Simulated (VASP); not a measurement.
# CeCo3B2 in VASP: settings compared

CeCo3B2 is run at these levels: r2SCAN, r2SCAN+D4; tasks: single point.

Program: VASP 6.6.1. These are calculated values, not measurements. Logs are shortened: lines on timing, memory, paths and dates and some standing lists are left out, and cuts for length are marked.

## (1) The cell of the first run

The typed cell holds 6 atoms: a = 5.061 Å, b = 5.061 Å, c = 3.038 Å, α = 90.00°, β = 90.00°, γ = 120.00°.

## (2) Single point, r2SCAN

POSCAR reads:

```
CeCo3B2
1.0
    5.0610000000      0.0000000000      0.0000000000
   -2.5305000000      4.3829500000      0.0000000000
    0.0000000000      0.0000000000      3.0380000000
Co B Ce
3 2 1
Direct
    0.5000000000      0.0000000000      0.5000000000
    0.5000000000      0.5000000000      0.5000000000
    0.0000000000      0.5000000000      0.5000000000
    0.3333000000      0.6667000000      0.0000000000
    0.6666000000      0.3333000000      0.0000000000
    0.0000000000      0.0000000000      0.0000000000
```

INCAR.step1 reads:

```
  PREC = Accurate
  ENCUT = 520
  ISMEAR = -1
  SIGMA = 0.1
  LREAL = False
  LASPH = True
  NELM = 80
  NBANDS = 32
  GGA = PE
  ALGO = Normal
  EDIFF = 1E-4
  LWAVE = True
  LCHARG = False
```

INCAR.step2 reads:

```
  PREC = Accurate
  ENCUT = 520
  EDIFF = 1E-6
  ISMEAR = -1
  SIGMA = 0.1
  LREAL = False
  LASPH = True
  NELM = 80
  ALGO = Normal
  ISIF = 2
  LWAVE = False
  LCHARG = True
  METAGGA = R2SCAN
  LMIXTAU = True
  LELF = True
  LVHAR = True
  NBANDS = 32
  ISTART = 1
```

KPOINTS reads:

```
Automatic mesh
0
Gamma
  4 4 6
```

Potentials or basis: VASP PAW PBE potentials, release 64 (Co, B, Ce).

Launch:

```
$ cat potpaw_PBE.64/Co/POTCAR potpaw_PBE.64/B/POTCAR potpaw_PBE.64/Ce/POTCAR > POTCAR
$ cp INCAR.step1 INCAR
$ mpirun -np 1 vasp_std > vasp.out
$ cp INCAR.step2 INCAR
$ mpirun -np 1 vasp_std > vasp.out
```

OUTCAR:

```text
PREC = Accurate
   ENCUT = 520
   EDIFF = 1E-6
   ISMEAR = -1
   LREAL = False
   LASPH = True
   NELM = 80
   ISIF = 2
   METAGGA = R2SCAN
   ISTART = 1

 ion  position               nearest neighbor table
   1  0.500  0.000  0.500-   4 2.11   5 2.11   4 2.11   5 2.11   2 2.53   3 2.53   2 2.53   3 2.53
                             6 2.95   6 2.95   6 2.95   6 2.95
   2  0.500  0.500  0.500-   5 2.11   5 2.11   4 2.11   4 2.11   1 2.53   1 2.53   3 2.53   3 2.53
                             6 2.95   6 2.95   6 2.95   6 2.95
   3  0.000  0.500  0.500-   4 2.11   4 2.11   5 2.11   5 2.11   1 2.53   1 2.53   2 2.53   2 2.53
                             6 2.95   6 2.95   6 2.95   6 2.95
   4  0.333  0.667  0.000-   1 2.11   1 2.11   3 2.11   3 2.11   2 2.11   2 2.11
   5  0.667  0.333  0.000-   1 2.11   1 2.11   2 2.11   2 2.11   3 2.11   3 2.11
   6  0.000  0.000  0.000-   2 2.95   3 2.95   2 2.95   3 2.95   3 2.95   3 2.95   2 2.95   2 2.95
                             1 2.95   1 2.95   1 2.95   1 2.95

  LATTYP: Found a hexagonal cell.
 ALAT       =     5.0610000000
 C/A-ratio  =     0.6002766252

  Lattice vectors:

 A1 = (   5.0610000000,   0.0000000000,   0.0000000000)
 A2 = (  -2.5305000000,   4.3829500000,   0.0000000000)
 A3 = (   0.0000000000,   0.0000000000,   3.0380000000)

Analysis of symmetry for initial positions (statically):
=====================================================================
 Subroutine PRICEL returns:
 Original cell was already a primitive cell.

 Routine SETGRP: Setting up the symmetry group for a
 hexagonal supercell.

 Subroutine GETGRP returns: Found  4 space group operations
 (whereof  4 operations were pure point group operations)
 out of a pool of 24 trial point group operations.

The static configuration has the point symmetry C_2v.

Analysis of symmetry for dynamics (positions and initial velocities):
=====================================================================
 Subroutine PRICEL returns:
 Original cell was already a primitive cell.

 Routine SETGRP: Setting up the symmetry group for a
 hexagonal supercell.

 Subroutine GETGRP returns: Found  4 space group operations
 (whereof  4 operations were pure point group operations)
 out of a pool of 24 trial point group operations.

The dynamic configuration has the point symmetry C_2v.

 Subroutine INISYM returns: Found  4 space group operations
 (whereof  4 operations are pure point group operations),
 and found     1 'primitive' translations

----------------------------------------------------------------------------------------

                                     Primitive cell

  volume of cell :      67.3893

  direct lattice vectors                    reciprocal lattice vectors
     5.061000000  0.000000000  0.000000000     0.197589409  0.114078418  0.000000000
    -2.530500000  4.382950000  0.000000000     0.000000000  0.228156835  0.000000000
     0.000000000  0.000000000  3.038000000     0.000000000  0.000000000  0.329163924

  length of vectors
     5.061000000  5.060996044  3.038000000     0.228156657  0.228156835  0.329163924

  position of ions in fractional coordinates (direct lattice)
     0.500000000  0.000000000  0.500000000
     0.500000000  0.500000000  0.500000000
     1.000000000  0.500000000  0.500000000
     0.333300000  0.666700000  0.000000000
     0.666600000  0.333300000  0.000000000
     0.000000000  0.000000000  0.000000000

  ion indices of the primitive-cell ions
   primitive index   ion index
                 1           1
                 2           2
                 3           3
                 4           4
                 5           5
                 6           6

----------------------------------------------------------------------------------------

 KPOINTS: Automatic mesh

Automatic generation of k-mesh.
 Grid dimensions read from file:
 generate k-points for:    4    4    6

 Generating k-lattice:

  Cartesian coordinates                     Fractional coordinates (reciprocal lattice)
     0.049397352  0.028519604  0.000000000     0.250000000 -0.000000000  0.000000000
     0.000000000  0.057039209  0.000000000     0.000000000  0.250000000  0.000000000
     0.000000000  0.000000000  0.054860654     0.000000000  0.000000000  0.166666667

  Length of vectors
     0.057039164  0.057039209  0.054860654

  Shift w.r.t. Gamma in fractional coordinates (k-lattice)
     0.000000000  0.000000000  0.000000000

 Subroutine IBZKPT returns following result:
 ===========================================

 Found     28 irreducible k-points:

 Following reciprocal coordinates:
            Coordinates               Weight
  0.000000  0.000000  0.000000      1.000000
  0.250000 -0.000000  0.000000      4.000000
  0.000000  0.250000  0.000000      2.000000
  0.500000 -0.000000  0.000000      2.000000
  0.000000  0.500000  0.000000      1.000000
  0.250000  0.250000  0.000000      4.000000
[... 16 lines left out ...]
  0.250000 -0.000000  0.500000      4.000000
  0.000000  0.250000  0.500000      2.000000
 [... further k-points ...]
   k-points           NKPTS =     28   k-points in BZ     NKDIM =     28   number of bands    NBANDS=     32
   number of dos      NEDOS =    301   number of ions     NIONS =      6
   total plane-waves  NPLWV =  38400
   dimension x,y,z NGX =    40 NGY =   40 NGZ =   24
   dimension x,y,z NGXF=    80 NGYF=   80 NGZF=   48
   ions per type =               3   2   1
   NGX,Y,Z   is equivalent  to a cutoff of  13.14, 13.14, 13.13 a.u.
   NGXF,Y,Z  is equivalent  to a cutoff of  26.28, 26.28, 26.27 a.u.
 SYSTEM =  unknown system
   PREC   = accura    normal or accurate (medium, high low for compatibility)
   ISTART =      1    job   : 0-new  1-cont  2-samecut
   ICHARG =      0    charge: 1-file 2-atom 10-const
   ISPIN  =      1    spin polarized calculation?
   LNONCOLLINEAR =      F non collinear calculations
   LSORBIT =      F    spin-orbit coupling
   LASPH  =      T    aspherical Exc in radial PAW
   ENCUT  =  520.0 eV  38.22 Ry    6.18 a.u.   9.41  9.41  5.65*2*pi/ulx,y,z
   NELM   =     80;   NELMIN=  2; NELMDL=  0     # of ELM steps
   EDIFF  = 0.1E-05   stopping-criterion for ELM
   LREAL  =      F    real-space projection
[... 7 lines left out ...]
   TEBEG  =    0.0;   TEEND  =   0.0 temperature during run
   PSTRESS=    0.0 pullay stress
   NELECT =      45.0000    total number of electrons
   NUPDOWN=      -1.0000    fix difference up-down
   EMIN   =  10.00;   EMAX   =-10.00  energy-range for DOS
   EFERMI =   0.00;   METHOD = LEGACY
   ISMEAR =    -1;   SIGMA  =   0.10  broadening in eV -4-tet -1-fermi 0-gaus
   EFERMI_NEDOS =   21; number of points for ismear=-14 and -15
   IALGO  =     38    algorithm
   IMIX   =      4    mixing-type and parameters
     AMIX     =   0.40;   BMIX     =  1.00
     AMIX_MAG =   1.60;   BMIX_MAG =  1.00
  volume/ion in A,a.u.               =      11.23        75.79
  Fermi-wavevector in a.u.,A,eV,Ry     =   1.430920  2.704047 27.858379  2.047533
  Thomas-Fermi vector in A             =   2.550713
   LORBIT       =      0    0 simple, 1 ext, 2 COOP (PROOUT), +10 PAW based schemes
   METAGGA = R2SCAN    functional components
   LHFCALC =     F    Hartree Fock is set to
   AEXX    =    0.0000 exact exchange contribution
   IVDW    =     0    specifies the selected vdW correction
   LEPSILON=     F    determine dielectric tensor
   LRPA    =     F    only Hartree local field effects (RPA)
 non-spin polarized calculation
  energy-cutoff  :      520.00
  volume of cell :       67.39
 maximum number of plane-waves:      1826
 NGX is ok and might be reduce to    40
   NGX = 19   NGY = 19   NGZ = 11

 number of electron      45.0000015 magnetization

 Free energy of the ion-electron system (eV)
  ---------------------------------------------------
  ext. energy  EPLUGINS =         0.00000000
  ---------------------------------------------------
  free energy    TOTEN  =       -87.56043765 eV

  energy without entropy =      -87.44929991  energy(sigma->0) =      -87.50486878

 E-fermi :  10.1249     XC(G=0): -13.9112

 val. band max:       10.1176737156   @ k =   0.0000   0.5000   0.3333
 cond. band min:      10.1379168864   @ k =   0.2500  -0.0000   0.3333
 fundamental gap:      0.0202431708
 Fermi energy:        10.1249450320

 k-point     1 :       0.0000    0.0000    0.0000
  band No.  band energies     occupation
      1     -25.6782      2.00000
      2      -8.0860      2.00000
      3      -8.0859      2.00000
      4      -6.4847      2.00000
      5      -1.1924      2.00000
      6       3.3886      2.00000
[... 24 lines left out ...]
     31      11.0979      0.00012
     32      11.4452      0.00000

 k-point     2 :       0.2500   -0.0000    0.0000
  band No.  band energies     occupation
      1     -25.6743      2.00000
      2      -8.2141      2.00000
      3      -8.1184      2.00000
      4      -6.4894      2.00000
      5      -0.5770      2.00000
      6       1.9860      2.00000
[... 24 lines left out ...]
     31      11.2667      0.00002
     32      11.4335      0.00000

 k-point     3 :       0.0000    0.2500    0.0000
  band No.  band energies     occupation
      1     -25.6743      2.00000
      2      -8.2140      2.00000
      3      -8.1184      2.00000
      4      -6.4894      2.00000
      5      -0.5771      2.00000
      6       1.9858      2.00000
[... 24 lines left out ...]
     31      11.2665      0.00002
     32      11.4334      0.00000

 k-point     4 :       0.5000   -0.0000    0.0000
  band No.  band energies     occupation
      1     -25.6702      2.00000
      2      -8.3334      2.00000
      3      -8.1502      2.00000
      4      -6.4941      2.00000
      5       0.5910      2.00000
      6       0.7964      2.00000
[... 654 lines left out ...]
     31      11.0986      0.00012
     32      11.2646      0.00002

 k-point    23 :       0.2500   -0.0000    0.5000
  band No.  band energies     occupation
      1     -25.1903      2.00000
      2      -9.6040      2.00000
      3      -7.6584      2.00000
      4      -7.6266      2.00000
      5       2.2859      2.00000
      6       2.5442      2.00000
[... 24 lines left out ...]
     31      11.3012      0.00002
     32      11.3131      0.00001

 k-point    24 :       0.0000    0.2500    0.5000
  band No.  band energies     occupation
      1     -25.1903      2.00000
      2      -9.6040      2.00000
      3      -7.6583      2.00000
      4      -7.6267      2.00000
      5       2.2856      2.00000
      6       2.5444      2.00000
[... 24 lines left out ...]
     31      11.3012      0.00002
     32      11.3131      0.00001

 [... further k-points ...]

------------------------ aborting loop because EDIFF is reached ----------------------------------------

  FORCE on cell =-STRESS in cart. coord.  units (eV):
  Direction    XX          YY          ZZ          XY          YZ          ZX
  --------------------------------------------------------------------------------------
  -------------------------------------------------------------------------------------
  Total       -2.8426660     -2.8442566     -3.6656369      0.0000000      0.0000000      0.0000000
  in kB      -67.5842960    -67.6221135    -87.1504044      0.0000000      0.0000000      0.0000000
  external PRESSURE =     -74.1189380 kB  Pullay stress =       0.0000000 kB

 VOLUME and BASIS-vectors are now :
 -----------------------------------------------------------------------------
  energy-cutoff  :      520.00
  volume of cell :       67.39
      direct lattice vectors                 reciprocal lattice vectors
     5.061000000  0.000000000  0.000000000     0.197589409  0.114078418  0.000000000
    -2.530500000  4.382950000  0.000000000     0.000000000  0.228156835  0.000000000
     0.000000000  0.000000000  3.038000000     0.000000000  0.000000000  0.329163924

 POSITION                                       TOTAL-FORCE (eV/Angst)
 -----------------------------------------------------------------------------------
      2.53050      0.00000      1.51900        -0.000320     -0.000000      0.000000
      1.26525      2.19148      1.51900        -0.000716      0.000230      0.000000
     -1.26525      2.19148      1.51900        -0.000716     -0.000230      0.000000
     -0.00025      2.92211      0.00000         0.001335     -0.001535      0.000000
      2.53025      1.46084      0.00000         0.001335      0.001535      0.000000
      0.00000      0.00000      0.00000        -0.000918     -0.000000      0.000000
 -----------------------------------------------------------------------------------
    total drift:                                0.000007      0.000000      0.000000

  FREE ENERGIE OF THE ION-ELECTRON SYSTEM (eV)
  ---------------------------------------------------
  free  energy   TOTEN  =       -87.5604376468 eV

  energy  without entropy=      -87.4492999075  energy(sigma->0) =      -87.50486878
```

Wall time 18 min (1 thread of AMD EPYC, shared host); peak memory 0.22 GiB.

What came out:

```yaml
Free_energy: -87.5604 eV
Pressure: -7.4 GPa
Band_gap_on_the_k_mesh: zero (an odd number of electrons rules out a gap without spin polarisation)
```

Forces on the atoms (eV/Å):
```
Co   0.000  0.000  0.000
Co  -0.001  0.000  0.000
Co  -0.001  0.000  0.000
B    0.001 -0.002  0.000
B    0.001  0.002  0.000
Ce  -0.001  0.000  0.000
```

Stress tensor (GPa, compression positive):
```
-6.76  0.00  0.00
 0.00 -6.76  0.00
 0.00  0.00 -8.72
```

Levels at points of the mesh, in eV from the Fermi level:
| k point | band 18 | band 19 | band 20 | band 21 | band 22 | band 23 | band 24 | band 25 | band 26 | band 27 |
| --- | --- | --- | --- | --- | --- | --- | --- | --- | --- | --- |
| (0.00, 0.00, 0.00) | -0.91 | -0.91 | -0.79 | 0.26 | 0.26 | 0.27 | 0.41 | 0.41 | 0.59 | 0.64 |
| (0.50, 0.00, 0.00) | -1.61 | -1.56 | -1.48 | -1.10 | -0.89 | 0.35 | 0.56 | 0.70 | 0.74 | 0.81 |
| (0.00, 0.50, 0.00) | -1.61 | -1.56 | -1.48 | -1.10 | -0.89 | 0.35 | 0.56 | 0.70 | 0.74 | 0.81 |
| (0.00, 0.00, 0.50) | -1.37 | -1.26 | -1.26 | -1.15 | -1.15 | -0.89 | -0.42 | -0.42 | 0.28 | 0.71 |
| (0.50, 0.00, 0.50) | -1.46 | -1.10 | -0.97 | -0.75 | -0.73 | -0.61 | -0.40 | 0.17 | 0.66 | 0.81 |
| (0.00, 0.50, 0.50) | -1.46 | -1.10 | -0.97 | -0.74 | -0.73 | -0.61 | -0.40 | 0.17 | 0.66 | 0.81 |

Caveat: the cell stands under tension; the PAW data sets were made with another functional, which shifts forces and pressure a little; spin-orbit coupling is left out, which moves the levels of the heavy elements; the run has no spin polarisation; semilocal functionals describe open f shells poorly, which spoils levels, moments and volumes. Spin polarisation is off, so any magnetic state and its effect on volume and gap are missing.

[end of part 1 of 2]

The gap in the log of VASP goes by the Fermi energy; the results here count the filled bands.